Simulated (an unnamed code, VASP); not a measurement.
**GaAs: VASP beside the unnamed code**

Aim: how closely do two programs agree when they are given the same cell, functional and k mesh? The cell is taken from a series of runs on this material, whose earlier steps may have relaxed, scaled, displaced or heated it; both programs get it as it stands.

Program: the unnamed code. Level of theory: plane waves, with VASP 6.6.1 beside it; PBE. Results are calculated unless marked as measured.

## 1. The starting structure

Symmetry: F-43m, No. 216, cubic system. Conventional cell: a = 5.746 Å, b = 5.746 Å, c = 5.746 Å, α = 90.00°, β = 90.00°, γ = 90.00°. Nearest to Ga lie 4 As at 2.49 Å. As has 4 Ga at 2.49 Å nearest. Farther neighbours are not listed.

## 2. The unnamed code: zone-centre phonons, PBE

The unnamed code runs on its PAW soft_1 files.

Second derivatives magnify differences that forces hide, and they need a tight electronic threshold.

input.yaml reads:

```yaml
crystal:
  lattice:
    - [0.0, 2.8729472658, 2.8729472658]
    - [2.8729472658, 0.0, 2.8729472658]
    - [2.8729472658, 2.8729472658, 0.0]
  atoms:
    - { symbol: Ga, position: [0.0, 0.0, 0.0] }
    - { symbol: As, position: [0.25, 0.25, 0.25] }
kpoints:
  mp_grid: { grid: [12, 12, 12] }
hamiltonian:
  xc: pbe
  pseudopotentials: { kind: paw, paw: { folder: soft_1 } }
scf:
  occupations: { method: gaussian, width: 0.02 }
  lower_state_search: "off"
output:
  stress: true
  eigenvalues: true
phonons:
  method: fd
  supercell: [3, 3, 3]
  temperatures: { t_max: 1000, t_step: 50 }
  qpath:
    path:
      - [[0.0, 0.0, 0.0], [0.5, 0.0, 0.5], [0.5, 0.25, 0.75], [0.375, 0.375, 0.75], [0.0, 0.0, 0.0], [0.5, 0.5, 0.5], [0.625, 0.25, 0.625], [0.5, 0.25, 0.75], [0.5, 0.5, 0.5], [0.375, 0.375, 0.75]]
      - [[0.625, 0.25, 0.625], [0.5, 0.0, 0.5]]
    npoints: 10
  self_consistent:
    temperatures: [50.0, 200.0, 400.0, 800.0]
    max_frames: 112
    max_frequency_error: 1.5
  dielectric: false
  interpolated_qmesh: [13, 13, 13]
```

The run is started by

```bash
$ dft run input.yaml --threads 18 --pin off --max-ram 92160MiB --backend cuda --events-out ev --progress --plain --runs-dir out --max-vram 78GiB
```

Numbers of over 12 decimals in the logs are rounded to 6 here.

The log of the run:

```text
Engine: dft, aarch64-unknown-linux-gnu
Pseudopotentials: kind: paw
Pseudopotential: Ga, paw, valence charge 13, recommended cutoff 420 eV (normal), soft_1/Ga.paw
Pseudopotential: As, paw, valence charge 15, recommended cutoff 420 eV (normal), soft_1/As.paw
Functional definition: PBE
  parameter kappa = 0.804
  parameter beta = 0.066725
  exchange = pbe_x(kappa = kappa, mu = beta*pi^2/3)
  correlation = pbe_c(beta = beta)
[...]
Crystal: 54 atoms, lattice volume = 1280.492 Å³
Basis set: ecut = 420 eV, 25101 PW (Γ), exchange–correlation on 180×180×180 points (8 copies of the dense FFT grid, shifted against one another)
Bands: 486, of which v1, the nominal top of the filled ones, is band 378 counted from 1 (377 counted from 0)
Symmetry: 648 space group operations
k-points: 8 of 64 (time reversal used)
Non-local potential: Ga, projectors of the file, l = 0: 2, l = 1: 2, l = 2: 3, l = 3: 1
Non-local potential: As, projectors of the file, l = 0: 2, l = 1: 2, l = 2: 3, l = 3: 1
PAW form: soft (Blöchl's): semilocal exchange-correlation on the pseudo side does not see the compensation charge
PAW one-centre angular grid: Ga, 590 points (default); XC on 64 Gauss nodes
PAW one-centre angular grid: As, 590 points (default); XC on 64 Gauss nodes
Initial density: handed on by an earlier stage of this run
Initial wavefunctions: those handed on with the density
[...]
Functional: x = pbe(κ = 0.804, μ = 0.219515), c = pbe(β = 0.066725)
SCF iter   1: F=—  HF=-233276.574479 eV  |F-HF|=—  |Δ(HF+E_count)|=         —  Δρ=1.70e-8  dr2=2.27e-12  ethr=1.00e-12  ⟨swp⟩=3.0  Hψ=9397  notcnv=0
preconditioner: auto → Resta (q_TF=auto, 2.499 Å⁻¹)  ε∞=3.3  [insulator: Δε(μ)=0.161 eV  Ē_g=15.223 eV  σ=0.020 eV  W_gap=1.00  n_scr=330 (ndim 8)  ℏωp=22.9 eV  f_vac=0.095  D(μ)=0.00/eV (n_scr^D=0)  ε∞_Penn≈3.3]
SCF iter   2: F=-233276.574479 eV  HF=-233276.574479 eV  |F-HF|=2.04e-10  |Δ(HF+E_count)|=  2.91e-11  Δρ=9.43e-9  dr2=9.16e-13  ethr=1.00e-12  ⟨swp⟩=3.0  Hψ=8417  notcnv=0
SCF 1 converged in 2 iterations: F = -233276.574479 eV  dr2 = 9.16e-13
  greatest PAW one-centre occupation: 0.999 electrons in one spin orbital (limit 2), on the As atom at site 53 (counted from 0), in its partial waves of l = 2
[...]
Symmetry: 4 space group operations
k-points: 18 of 64 (time reversal used)
[...]
iter 1 solved again at ethr=1.61e-9 eV; its pass at ethr=3.10e-3 eV (dr2=1.22e-5 eV) is discarded
[...]
SCF iter   9: F=-233276.574452 eV  HF=-233276.574452 eV  |F-HF|=5.82e-11  |Δ(HF+E_count)|=  1.46e-10  Δρ=1.87e-8  dr2=3.04e-12  ethr=1.00e-12  ⟨swp⟩=5.0  Hψ=33555  notcnv=0
SCF 2 converged in 9 iterations: F = -233276.574452 eV  dr2 = 3.04e-12
  greatest PAW one-centre occupation: 0.999 electrons in one spin orbital (limit 2), on the As atom at site 13 (counted from 0), in its partial waves of l = 2
[...]
iter 1 solved again at ethr=9.14e-10 eV; its pass at ethr=3.10e-3 eV (dr2=6.91e-6 eV) is discarded
[...]
SCF iter   8: F=-233276.574447 eV  HF=-233276.574447 eV  |F-HF|=5.82e-11  |Δ(HF+E_count)|=  8.73e-11  Δρ=1.27e-8  dr2=2.82e-12  ethr=1.00e-12  ⟨swp⟩=5.1  Hψ=36036  notcnv=0
SCF 3 converged in 8 iterations: F = -233276.574447 eV  dr2 = 2.82e-12
[...]
── the supercell at rest and the probe, ahead of the frames of phonons at temperature ──
[...]
SCF iter   1: F=—  HF=-233278.786662 eV  |F-HF|=—  |Δ(HF+E_count)|=         —  Δρ=4.20e-2  dr2=1.24e1  ethr=3.10e-3  ⟨swp⟩=5.9  Hψ=60244  notcnv=0  defer=101
preconditioner: auto → Resta (q_TF=auto, 2.499 Å⁻¹)  ε∞=3.2  [insulator: Δε(μ)=0.161 eV  Ē_g=15.484 eV  σ=0.020 eV  W_gap=1.00  n_scr=330 (ndim 8)  ℏωp=22.9 eV  f_vac=0.005  D(μ)=0.00/eV (n_scr^D=0)  ε∞_Penn≈3.2]
SCF iter   2: F=—  HF=-233277.321723 eV  |F-HF|=—  |Δ(HF+E_count)|=    1.46e0  Δρ=2.26e-2  dr2=4.30e0  ethr=1.64e-3  ⟨swp⟩=2.0  Hψ=20375  notcnv=0  defer=3637
[...]
by the supercell's own 159 modes alone, which lack the rigid motions: in the warmth about 1/54 of what the motion makes, which no ± holds; not to be laid beside figures on a mesh
    beyond the Gaussian, in the hollow that it stands in and those that the ions reach from there, by exact statistics on the surface that is fitted to the frames (rings of 16 beads):
[...]
251.90      249.73 ±  0.44      243.12 ±  0.61
           251.90      249.73 ±  0.44      243.12 ±  0.61
      q 0.0000 0.0000 0.3333, and 7 like it
            55.80       54.37 ±  0.05       53.80 ±  0.05
            55.80       54.37 ±  0.05       53.80 ±  0.05
           154.65      153.56 ±  0.08      151.82 ±  0.18
           243.90      242.54 ±  0.09      236.55 ±  0.12
           243.90      242.54 ±  0.09      236.55 ±  0.12
           245.23      243.36 ±  0.11      238.87 ±  0.18
      q 0.0000 0.3333 0.3333, and 5 like it
            72.50       70.73 ±  0.07       69.67 ±  0.13
            72.50       70.73 ±  0.07       69.67 ±  0.13
           158.66      157.63 ±  0.08      155.83 ±  0.16
           235.08      234.27 ±  0.05      228.61 ±  0.08
           235.08      234.27 ±  0.05      228.61 ±  0.08
           251.05      249.05 ±  0.36      244.86 ±  0.61
      q 0.0000 0.3333 0.6667, and 11 like it
            75.72       73.79 ±  0.05       72.85 ±  0.06
           105.37      102.85 ±  0.09      101.70 ±  0.12
           178.78      177.71 ±  0.09      174.98 ±  0.11
           201.95      201.39 ±  0.15      197.34 ±  0.21
           235.15      234.34 ±  0.13      228.73 ±  0.16
           249.77      248.54 ±  0.12      243.74 ±  0.16
  at 800 K
    the largest error of a frequency is 0.11 times what was asked for; the fitted model misses 2.7 % of the forces, every mode counted alike and far frames for less, of frames that it was not fitted to; the frames count as 15.5 of this Gaussian
    softest of the free energy's second derivatives: 52.11 ± 0.14 cm⁻¹ at q 0.6667 0.0000 0.0000; ahead of this temperature's last population 52.01
    the crystal stands in this phase at this temperature, as far as these wave vectors tell
    the ions' mean positions are those at rest
    free energy -8640.401185 ± 0.000116 eV a cell, of which vibrations -0.528056; entropy 113.675 ± 0.034 J/(mol·K) of cells
      by the supercell's own 159 modes alone, which lack the rigid motions: not to be laid beside figures on a mesh. There are none: the force constants hold no dipole–dipole term between the supercell's wave vectors
      the supercell's own free energy is the best Gaussian's, an upper bound on the crystal's: what lies beyond it on the fitted surface stands below, to be added
    pressure 1.1087 ± 0.0102 GPa; at rest 0.0008, so that the ions' motion makes +1.1079
      stress (GPa, positive in compression): xx 1.1087 ± 0.0102, yy 1.1087 ± 0.0102, zz 1.1087 ± 0.0102, yz -0.0000 ± 0.0000, xz 0.0000 ± 0.0000, xy 0.0000 ± 0.0000
      by the supercell's own 159 modes alone, which lack the rigid motions: in the warmth about 1/54 of what the motion makes, which no ± holds; not to be laid beside figures on a mesh
    beyond the Gaussian, in the hollow that it stands in and those that the ions reach from there, by exact statistics on the surface that is fitted to the frames (rings of 2 beads):
      free energy -0.005177 ± 0.000176 eV a cell
      leaving out a pair of frames, or group of many, changes the fitted energy by up to 0.08 k_B T, T the rings' temperature (one standard deviation); of these ± those of the frequencies lack the bias that few frames leave, and those of the mean squares the mean places' part of it
      pressure +0.0085 ± 0.0062 GPa; with it, by the rings' own mean, 1.1173 ± 0.0142, so that the ions' motion makes +1.1164: by the supercell's own 159 modes alone, as the Gaussian's
      mean square displacement, over the three axes, of site 0 from 0, Ga, the most changed: 0.07982 ± 0.00030 Å², of which +0.00529 beyond the Gaussian's
      softest frequency by how far the rings' centres move (above zero always: no sign of whether the crystal stands): 52.12 ± 0.10 cm⁻¹ at q 0.3333 0.3333 0.3333
    frequencies (cm⁻¹; below zero: imaginary; ±: error) of the harmonic crystal, of the Gaussian, of the free energy's second derivatives, each in its own ascending order
      q 0.0000 0.0000 0.0000
           251.90      247.82 ±  0.30      235.10 ±  0.60
           251.90      247.82 ±  0.30      235.10 ±  0.60
           251.90      247.82 ±  0.30      235.10 ±  0.60
      q 0.0000 0.0000 0.3333, and 7 like it
            55.80       53.24 ±  0.12       52.11 ±  0.14
[...]
q 0.0000 0.3333 0.3333, and 5 like it
[...]
235.08      233.15 ±  0.15      222.20 ±  0.59
           251.05      246.39 ±  0.28      238.32 ±  0.78
      q 0.0000 0.3333 0.6667, and 11 like it
            75.72       72.13 ±  0.12       70.23 ±  0.14
           105.37      100.53 ±  0.15       98.25 ±  0.19
           178.78      176.73 ±  0.11      171.37 ±  0.15
           201.95      200.82 ±  0.24      192.98 ±  0.34
           235.15      233.44 ±  0.12      222.63 ±  0.20
           249.77      247.09 ±  0.22      237.86 ±  0.48
```

Wall time 10 min (1 × NVIDIA GB200 (shared by up to 2 runs) with 18 threads of Arm Neoverse V2, shared host); peak memory 3.2 GiB.

In the SCF lines HF is the Harris–Foulkes energy and dr2 the Hartree energy of the density residual, in eV; the loop may stop once dr2 is under the threshold and the program's other checks hold. Hψ counts applications of the Hamiltonian.

[end of part 1 of 2]

[Lines on the potential files, build, host, timing and source positions are cut from VASP's logs without a mark.]

[Logs are printed without paths, hosts, clocks, repeated set-up lines and the standing remarks that a program may print on its own settings, such as how far it seeks lower states.]

[Hosts, paths, dates, database ids (printed as entryN), source tags and the programs' standing remarks are cut or masked in the printed files.]

[VASP runs that did not converge can be left out without a line of their own.]
